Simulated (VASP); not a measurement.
# FeI2 (P-3m1) in VASP: a series of runs, part 2 of 2

VASP 6.6.1.

## (3) Single point, PBEsol, collinear spin, ferromagnetic start

The input, INCAR:

```
PREC     = Accurate       # precision mode
ENCUT    = 520            # plane-wave cutoff, eV
EDIFF    = 1E-7           # SCF threshold, eV
ISMEAR   = -1             # smearing method
SIGMA    = 0.05           # smearing width, eV
LREAL    = F              # projectors in reciprocal space
LASPH    = T              # aspherical terms in the spheres
NELM     = 150            # most SCF steps
ALGO     = Normal         # electronic algorithm
ISIF     = 2              # what is computed and relaxed
LWAVE    = F              # write WAVECAR
LCHARG   = T              # write CHGCAR
ISPIN    = 2              # spin polarisation
MAGMOM   = 2.367 0.156 0.157 # initial moments
LORBIT   = 11             # projections on sites
NUPDOWN  = 2.68           # fixed moment
LMAXMIX  = 4              # l up to which the mixer works
GGA      = PS             # functional
LELF     = T              # ELF
LVHAR    = T            
NBANDS   = 22             # bands
```

The input, KPOINTS:

```
Automatic mesh
0
Gamma
  8 8 5
```

The input, POSCAR:

```
FeI2
1.0
    4.0400000000      0.0000000000      0.0000000000
   -2.0200000000      3.4987426313      0.0000000000
    0.0000000000      0.0000000000      6.7500000000
Fe I
1 2
Direct
    0.0000000000      0.0000000000      0.0000000000
    0.3333333333      0.6666666667      0.2500000000
    0.6666666667      0.3333333333      0.7500000000
```

Potentials or basis: VASP PAW PBE potentials, release 64 (Fe, I).

The run is started by

```
$ cat potpaw_PBE.64/Fe/POTCAR potpaw_PBE.64/I/POTCAR > POTCAR
$ mpirun -np 1 vasp_std > vasp.out
```

OUTCAR:

```text
PREC = Accurate
   ENCUT = 520
   EDIFF = 1E-7
   ISMEAR = -1
   LREAL = F
   LASPH = T
   NELM = 150
   ISIF = 2
   ISPIN = 2
   LORBIT = 11
   NUPDOWN = 2.68
   GGA = PS

 ion  position               nearest neighbor table
   1  0.000  0.000  0.000-   2 2.88   3 2.88   3 2.88   2 2.88   3 2.88   2 2.88
   2  0.333  0.667  0.250-   1 2.88   1 2.88   1 2.88
   3  0.667  0.333  0.750-   1 2.88   1 2.88   1 2.88

  LATTYP: Found a hexagonal cell.
 ALAT       =     4.0400000000
 C/A-ratio  =     1.6707920792

  Lattice vectors:

 A1 = (   4.0400000000,   0.0000000000,   0.0000000000)
 A2 = (  -2.0200000000,   3.4987426313,   0.0000000000)
 A3 = (   0.0000000000,   0.0000000000,   6.7500000000)

Analysis of symmetry for initial positions (statically):
=====================================================================
 Subroutine PRICEL returns:
 Original cell was already a primitive cell.

 Routine SETGRP: Setting up the symmetry group for a
 hexagonal supercell.

 Subroutine GETGRP returns: Found 12 space group operations
 (whereof 12 operations were pure point group operations)
 out of a pool of 24 trial point group operations.

The static configuration has the point symmetry D_3d.

Analysis of symmetry for dynamics (positions and initial velocities):
=====================================================================
 Subroutine PRICEL returns:
 Original cell was already a primitive cell.

 Routine SETGRP: Setting up the symmetry group for a
 hexagonal supercell.

 Subroutine GETGRP returns: Found 12 space group operations
 (whereof 12 operations were pure point group operations)
 out of a pool of 24 trial point group operations.

The dynamic configuration has the point symmetry D_3d.

Analysis of structural, dynamic, and magnetic symmetry:
=====================================================================
 Subroutine PRICEL returns:
 Original cell was already a primitive cell.
[... 153 lines left out ...]
  free energy    TOTEN  =       -11.92777502 eV

  energy without entropy =      -11.87167713  energy(sigma->0) =      -11.89972608

 E-fermi :   4.3754     XC(G=0):  -9.0335

 val. band max:        4.3535845116   @ k =   0.3750   0.2500   0.4000
 cond. band min:       3.4367673022   @ k =   0.5000   0.0000   0.4000
 fundamental gap:     -0.9168172094
 Fermi energy:         3.4365878226

 spin component 1

 k-point     1 :       0.0000    0.0000    0.0000
  band No.  band energies     occupation
      1      -9.6902      1.00000
      2      -8.9125      1.00000
      3      -1.3316      1.00000
      4       0.6713      1.00000
      5       0.6713      1.00000
      6       1.6133      1.00000
[... 589 lines left out ...]
     21      13.2274      0.00000
     22      13.9490      0.00000

 [... further k-points ...]

 spin component 2

 k-point     1 :       0.0000    0.0000    0.0000
  band No.  band energies     occupation
      1      -9.6908      1.00000
      2      -8.9345      1.00000
      3      -1.1541      1.00000
      4       1.7312      1.00000
      5       1.7312      1.00000
      6       2.6885      1.00000
[... 589 lines left out ...]
     21      13.4185      0.00000
     22      14.0364      0.00000

 [... further k-points ...]

------------------------ aborting loop because EDIFF is reached ----------------------------------------

  FORCE on cell =-STRESS in cart. coord.  units (eV):
  Direction    XX          YY          ZZ          XY          YZ          ZX
  --------------------------------------------------------------------------------------
  -------------------------------------------------------------------------------------
  Total       -3.2086042     -3.2086042     -3.7753106      0.0000000      0.0000000      0.0000000
  in kB      -53.8802491    -53.8802491    -63.3966251      0.0000000      0.0000000      0.0000000
  external PRESSURE =     -57.0523745 kB  Pullay stress =       0.0000000 kB

 VOLUME and BASIS-vectors are now :
 -----------------------------------------------------------------------------
  energy-cutoff  :      520.00
  volume of cell :       95.41
      direct lattice vectors                 reciprocal lattice vectors
     4.040000000  0.000000000  0.000000000     0.247524752  0.142908482  0.000000000
    -2.020000000  3.498742631  0.000000000     0.000000000  0.285816965  0.000000000
     0.000000000  0.000000000  6.750000000     0.000000000  0.000000000  0.148148148

 POSITION                                       TOTAL-FORCE (eV/Angst)
 -----------------------------------------------------------------------------------
      0.00000      0.00000      0.00000         0.000000      0.000000     -0.000000
     -0.00000      2.33250      1.68750        -0.000000     -0.000000     -1.082126
      2.02000      1.16625      5.06250         0.000000     -0.000000      1.082126
 -----------------------------------------------------------------------------------
    total drift:                               -0.000000      0.000000      0.000000

  FREE ENERGIE OF THE ION-ELECTRON SYSTEM (eV)
  ---------------------------------------------------
  free  energy   TOTEN  =       -11.9277750190 eV

  energy  without entropy=      -11.8716771312  energy(sigma->0) =      -11.89972608

 total charge

# of ion       s       p       d       tot
------------------------------------------
    1        0.261   0.233   6.171   6.665
    2        1.515   2.697   0.025   4.237
    3        1.515   2.697   0.025   4.237
--------------------------------------------------
tot          3.290   5.627   6.221  15.138

 magnetization (x)

# of ion       s       p       d       tot
------------------------------------------
    1        0.024   0.016   2.622   2.663
    2        0.004  -0.033   0.001  -0.028
    3        0.004  -0.033   0.001  -0.028
--------------------------------------------------
tot          0.032  -0.050   2.624   2.606
```

Run time: 1.9 min. Hardware: 1 thread of AMD EPYC 9R45 (Zen 5), shared host; peak memory 0.29 GiB.

What came out:

- Free energy: -11.9278 eV
- Pressure: -5.7 GPa
- Largest force: 1.082 eV/Å
- Net moment: 2.68 μB per cell
- Site moments: Fe +2.66; I -0.03 μB
- Valence electrons inside the program's atomic spheres: Fe 6.67; I 4.24

Forces on the atoms (eV/Å):
```
Fe   0.000  0.000  0.000
I    0.000  0.000 -1.082
I    0.000  0.000  1.082
```

Caveat: the cell stands under tension; the PAW data sets were made with another functional, which shifts forces and pressure a little; spin-orbit coupling is left out, which moves the levels of the heavy elements; this functional lacks dispersion, which binds the layers, so the pressure and a relaxed spacing across them are unreliable; the total moment is fixed, so each spin has its own Fermi level.

## (4) Single point, PBEsol, collinear spin, ferromagnetic start

The input, INCAR:

```
PREC = Accurate
ENCUT = 520
EDIFF = 1E-6
ISMEAR = -1
SIGMA = 0.05
LREAL = False
LASPH = True
NELM = 150
ALGO = Normal
ISIF = 2
LWAVE = False
LCHARG = False
ISPIN = 2
MAGMOM = 3.18 0.21 0.21
LORBIT = 11
NUPDOWN = 3.6
LMAXMIX = 4
GGA = PS
NBANDS = 22
```

The input, KPOINTS:

```
regular mesh
0
Gamma
  8 8 5
```

POSCAR is that of step 3.

The run is started by

```
$ cat potpaw_PBE.64/Fe/POTCAR potpaw_PBE.64/I/POTCAR > POTCAR
$ mpirun -np 1 vasp_std > vasp.out
```

Wall time 1.8 min (1 thread of AMD EPYC 9R45 (Zen 5), shared host); peak memory 0.28 GiB.

Results (log left out):

```yaml
Free_energy: -12.3353 eV
Pressure: -4.3 GPa
Largest_force: 0.825 eV/Å
Net_moment: 3.60 μB per cell
Site_moments: Fe +3.24; I +0.08 μB
Valence_electrons_inside_the_program's_atomic_spheres: Fe 6.60; I 4.26
```

Forces on the atoms (eV/Å):
```
Fe   0.000  0.000  0.000
I    0.000  0.000 -0.825
I    0.000  0.000  0.825
```

Caveat: the cell stands under tension; the PAW data sets were made with another functional, which shifts forces and pressure a little; spin-orbit coupling is left out, which moves the levels of the heavy elements; this functional lacks dispersion, which binds the layers, so the pressure and a relaxed spacing across them are unreliable; the total moment is fixed, so each spin has its own Fermi level.

## (5) Single point, PBEsol, collinear spin, ferromagnetic start

The input, INCAR:

```
SYSTEM = FeI2
  ALGO = Normal
  EDIFF = 1E-6
  ENCUT = 520
  GGA = PS
  ISIF = 2
  ISMEAR = -1
  ISPIN = 2
  LASPH = .TRUE.
  LCHARG = .FALSE.
  LMAXMIX = 4
  LORBIT = 11
  LREAL = .FALSE.
  LWAVE = .FALSE.
  MAGMOM = 3.18 0.21 0.21
  NBANDS = 22
  NELM = 150
  NUPDOWN = 3.6
  PREC = Accurate
  SIGMA = 0.05
```

The input, KPOINTS:

```
k-points
0
G
  8 8 5
  0 0 0
```

POSCAR is that of step 4.

The run is started by

```
$ cat potpaw_PBE.64/Fe/POTCAR potpaw_PBE.64/I/POTCAR > POTCAR
$ mpirun -np 1 vasp_std > vasp.out
```

Run time: 1.7 min. Hardware: 1 thread of AMD EPYC 9R45 (Zen 5), shared host; peak memory 0.28 GiB.

Results (log left out):

| Item | Value |
| --- | --- |
| Free energy | -12.3353 eV |
| Pressure | -4.3 GPa |
| Largest force | 0.825 eV/Å |
| Net moment | 3.60 μB per cell |
| Site moments | Fe +3.24; I +0.08 μB |
| Valence electrons inside the program's atomic spheres | Fe 6.60; I 4.26 |

Forces on the atoms (eV/Å):
```
Fe   0.000  0.000  0.000
I    0.000  0.000 -0.825
I    0.000  0.000  0.825
```

Caveat: the cell stands under tension; the PAW data sets were made with another functional, which shifts forces and pressure a little; spin-orbit coupling is left out, which moves the levels of the heavy elements; this functional lacks dispersion, which binds the layers, so the pressure and a relaxed spacing across them are unreliable; the total moment is fixed, so each spin has its own Fermi level.

## (6) Summary

| fixed moment (μB) | pressure (GPa) | moment (μB) | largest force (eV/Å) |
| --- | --- | --- | --- |
| 1.32 | -7.4 | 1.32 | 1.43 |
| 2.68 | -5.7 | 2.68 | 1.08 |
| 3.6 | -4.3 | 3.60 | 0.82 |

Alike in all rows: task single point; level PBEsol; potentials or basis VASP PAW PBE potentials, release 64 (Fe, I); spin collinear, ferromagnetic start; cell as given; k mesh 8 × 8 × 5; cutoff (eV) 520; smearing fermi-dirac 0.05 eV.

Caveats: the cell stands under tension; the PAW data sets were made with another functional, which shifts forces and pressure a little; spin-orbit coupling is left out, which moves the levels of the heavy elements; this functional lacks dispersion, which binds the layers, so the pressure and a relaxed spacing across them are unreliable; the total moment is fixed, so each spin has its own Fermi level.

Absolute energies hang on the potentials; compare differences alone.
